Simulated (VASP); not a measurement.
# CsAuF3 (Pm-3m) in VASP: further runs

The runs below take CsAuF3 through single point, with PBEsol.

Everything below comes from runs of VASP 6.6.1. Logs are shortened: lines on timing, memory, paths and dates and some standing lists are left out, and cuts for length are marked.

## Step 1: The cell of the first run

The structure is cubic, space group Pm-3m (No. 221). The conventional cell has a = 4.527 Å, b = 4.527 Å, c = 4.527 Å, α = 90.00°, β = 90.00°, γ = 90.00°. Cs (site symmetry m-3m) has 12 F at 3.20 Å and 8 Au at 3.92 Å within 4.2 Å. Within 3.0 Å of Au (site symmetry m-3m) lie 6 F at 2.26 Å. Within 3.0 Å of F (site symmetry 4/mmm) lie 2 Au at 2.26 Å.

## Step 2: Single point, PBEsol

File INCAR:

```
PREC = Accurate
ENCUT = 520
EDIFF = 1E-6
ISMEAR = -1
SIGMA = 0.1
LREAL = False
LASPH = True
NELM = 60
ALGO = Normal
ISIF = 2
LWAVE = False
LCHARG = False
GGA = PS
NBANDS = 28
```

File KPOINTS:

```
regular mesh
0
Gamma
  5 5 5
```

File POSCAR:

```
CsAuF3
1.0
    4.5267090801      0.0000000000      0.0000000000
    0.0000000000      4.5267090801      0.0000000000
    0.0000000000      0.0000000000      4.5267090801
Cs Au F
1 1 3
Direct
    0.5000000000      0.5000000000      0.5000000000
    0.0000000000      0.0000000000      0.0000000000
    0.0000000000      0.0000000000      0.5000000000
    0.5000000000      0.0000000000      0.0000000000
    0.0000000000      0.5000000000      0.0000000000
```

Potentials or basis: VASP PAW PBE potentials, release 64 (Cs_sv, Au, F).

The run is started by

```bash
> cat potpaw_PBE.64/Cs_sv/POTCAR potpaw_PBE.64/Au/POTCAR potpaw_PBE.64/F/POTCAR > POTCAR
> mpirun -np 1 vasp_std > vasp.out
```

OUTCAR:

```text
PREC = Accurate
   ENCUT = 520
   EDIFF = 1E-6
   ISMEAR = -1
   LREAL = False
   LASPH = True
   NELM = 60
   ISIF = 2
   GGA = PS

 ion  position               nearest neighbor table
   1  0.500  0.500  0.500-
   2  0.000  0.000  0.000-   3 2.26   4 2.26   5 2.26   3 2.26   5 2.26   4 2.26
   3  0.000  0.000  0.500-   2 2.26   2 2.26
   4  0.500  0.000  0.000-   2 2.26   2 2.26
   5  0.000  0.500  0.000-   2 2.26   2 2.26

  LATTYP: Found a simple cubic cell.
 ALAT       =     4.5267090801

  Lattice vectors:

 A1 = (   4.5267090801,   0.0000000000,   0.0000000000)
 A2 = (   0.0000000000,   4.5267090801,   0.0000000000)
 A3 = (   0.0000000000,   0.0000000000,   4.5267090801)

Analysis of symmetry for initial positions (statically):
=====================================================================
 Subroutine PRICEL returns:
 Original cell was already a primitive cell.

 Routine SETGRP: Setting up the symmetry group for a
 simple cubic supercell.

 Subroutine GETGRP returns: Found 48 space group operations
[... 9 lines left out ...]

 Routine SETGRP: Setting up the symmetry group for a
 simple cubic supercell.

 Subroutine GETGRP returns: Found 48 space group operations
[... 11 lines left out ...]
                                     Primitive cell

  volume of cell :      92.7572

  direct lattice vectors                    reciprocal lattice vectors
     4.526709080  0.000000000  0.000000000     0.220911038  0.000000000  0.000000000
     0.000000000  4.526709080  0.000000000     0.000000000  0.220911038  0.000000000
     0.000000000  0.000000000  4.526709080     0.000000000  0.000000000  0.220911038

  length of vectors
     4.526709080  4.526709080  4.526709080     0.220911038  0.220911038  0.220911038

  position of ions in fractional coordinates (direct lattice)
     0.500000000  0.500000000  0.500000000
     0.000000000  0.000000000  0.000000000
     0.000000000  0.000000000  0.500000000
     0.500000000  0.000000000  0.000000000
     0.000000000  0.500000000  0.000000000

  ion indices of the primitive-cell ions
   primitive index   ion index
                 1           1
                 2           2
                 3           3
                 4           4
                 5           5

----------------------------------------------------------------------------------------

 KPOINTS: regular mesh

Automatic generation of k-mesh.
 Grid dimensions read from file:
 generate k-points for:    5    5    5

 Generating k-lattice:

[... 44 lines left out ...]
   ENCUT  =  520.0 eV  38.22 Ry    6.18 a.u.   8.42  8.42  8.42*2*pi/ulx,y,z
   NELM   =     60;   NELMIN=  2; NELMDL= -5     # of ELM steps
   EDIFF  = 0.1E-05   stopping-criterion for ELM
   LREAL  =      F    real-space projection
   EDIFFG = 0.1E-04   stopping-criterion for IOM
   NSW    =      0    number of steps for IOM
   IBRION =     -1    ionic relax: 0-MD 1-quasi-New 2-CG
   NFREE  =      0    steps in history (QN), initial steepest desc. (CG)
   ISIF   =      2    stress and relaxation
   ISYM   =      2    0-nonsym 1-usesym 2-fastsym
   POTIM  = 0.5000    time-step for ionic-motion
   TEBEG  =    0.0;   TEEND  =   0.0 temperature during run
   PSTRESS=    0.0 pullay stress
   NELECT =      41.0000    total number of electrons
   NUPDOWN=      -1.0000    fix difference up-down
   EMIN   =  10.00;   EMAX   =-10.00  energy-range for DOS
   EFERMI =   0.00;   METHOD = LEGACY
   ISMEAR =    -1;   SIGMA  =   0.10  broadening in eV -4-tet -1-fermi 0-gaus
   EFERMI_NEDOS =   21; number of points for ismear=-14 and -15
   IALGO  =     38    algorithm
   IMIX   =      4    mixing-type and parameters
     AMIX     =   0.40;   BMIX     =  1.00
     AMIX_MAG =   1.60;   BMIX_MAG =  1.00
  volume/ion in A,a.u.               =      18.55       125.19
  Fermi-wavevector in a.u.,A,eV,Ry     =   1.247059  2.356599 21.159171  1.555155
  Thomas-Fermi vector in A             =   2.381208
   LORBIT       =      0    0 simple, 1 ext, 2 COOP (PROOUT), +10 PAW based schemes
   GGA     = PS    functional components
   LHFCALC =     F    Hartree Fock is set to
   AEXX    =    0.0000 exact exchange contribution
   IVDW    =     0    specifies the selected vdW correction
   LEPSILON=     F    determine dielectric tensor
   LRPA    =     F    only Hartree local field effects (RPA)
 non-spin polarized calculation
  energy-cutoff  :      520.00
  volume of cell :       92.76
 maximum number of plane-waves:      2517
 NGX is ok and might be reduce to    36
   NGX = 17   NGY = 17   NGZ = 17

 number of electron      41.0000039 magnetization

 Free energy of the ion-electron system (eV)
  ---------------------------------------------------
  ext. energy  EPLUGINS =         0.00000000
  ---------------------------------------------------
  free energy    TOTEN  =       -18.96818254 eV

  energy without entropy =      -18.93009270  energy(sigma->0) =      -18.94913762

 E-fermi :   1.2627     XC(G=0):  -9.7100

 val. band max:        1.2017155550   @ k =   0.4000   0.2000   0.2000
 cond. band min:       1.9120120213   @ k =   0.4000   0.4000   0.4000
 fundamental gap:      0.7102964663
 Fermi energy:         1.2627031286

 k-point     1 :       0.0000    0.0000    0.0000
  band No.  band energies     occupation
      1     -20.9543      2.00000
      2     -20.6492      2.00000
      3     -20.6492      2.00000
      4     -18.2593      2.00000
      5      -5.3367      2.00000
      6      -5.3367      2.00000
[... 299 lines left out ...]
     27      10.9010      0.00000
     28      11.3156      0.00000

------------------------ aborting loop because EDIFF is reached ----------------------------------------

  FORCE on cell =-STRESS in cart. coord.  units (eV):
  Direction    XX          YY          ZZ          XY          YZ          ZX
  --------------------------------------------------------------------------------------
  -------------------------------------------------------------------------------------
  Total       -1.5817996     -1.5817996     -1.5817996      0.0000000     -0.0000000      0.0000000
  in kB      -27.3221141    -27.3221141    -27.3221141      0.0000000     -0.0000000      0.0000000
  external PRESSURE =     -27.3221141 kB  Pullay stress =       0.0000000 kB

 VOLUME and BASIS-vectors are now :
 -----------------------------------------------------------------------------
  energy-cutoff  :      520.00
  volume of cell :       92.76
      direct lattice vectors                 reciprocal lattice vectors
     4.526709080  0.000000000  0.000000000     0.220911038  0.000000000  0.000000000
     0.000000000  4.526709080  0.000000000     0.000000000  0.220911038  0.000000000
     0.000000000  0.000000000  4.526709080     0.000000000  0.000000000  0.220911038

 POSITION                                       TOTAL-FORCE (eV/Angst)
 -----------------------------------------------------------------------------------
      2.26335      2.26335      2.26335         0.000000      0.000000      0.000000
      0.00000      0.00000      0.00000         0.000000      0.000000      0.000000
      0.00000      0.00000      2.26335         0.000000      0.000000      0.000000
      2.26335      0.00000      0.00000         0.000000      0.000000      0.000000
      0.00000      2.26335      0.00000         0.000000      0.000000      0.000000
 -----------------------------------------------------------------------------------
    total drift:                                0.000000      0.000000     -0.000000

  FREE ENERGIE OF THE ION-ELECTRON SYSTEM (eV)
  ---------------------------------------------------
  free  energy   TOTEN  =       -18.9681825389 eV

  energy  without entropy=      -18.9300926989  energy(sigma->0) =      -18.94913762
```

Run time: 21 s. Hardware: 1 thread of Intel Xeon Platinum 8488C (Sapphire Rapids), shared host; peak memory 0.21 GiB.

Results:

```
Free energy : -18.9682 eV
Pressure    : -2.7 GPa
```

Caveat: the PAW data sets were made with another functional, which shifts forces and pressure a little; spin-orbit coupling is left out, which moves the levels of the heavy elements; an odd number of electrons without spin polarisation forces a metal; a magnetic or distorted state may lie lower.

[end of part 1 of 2]
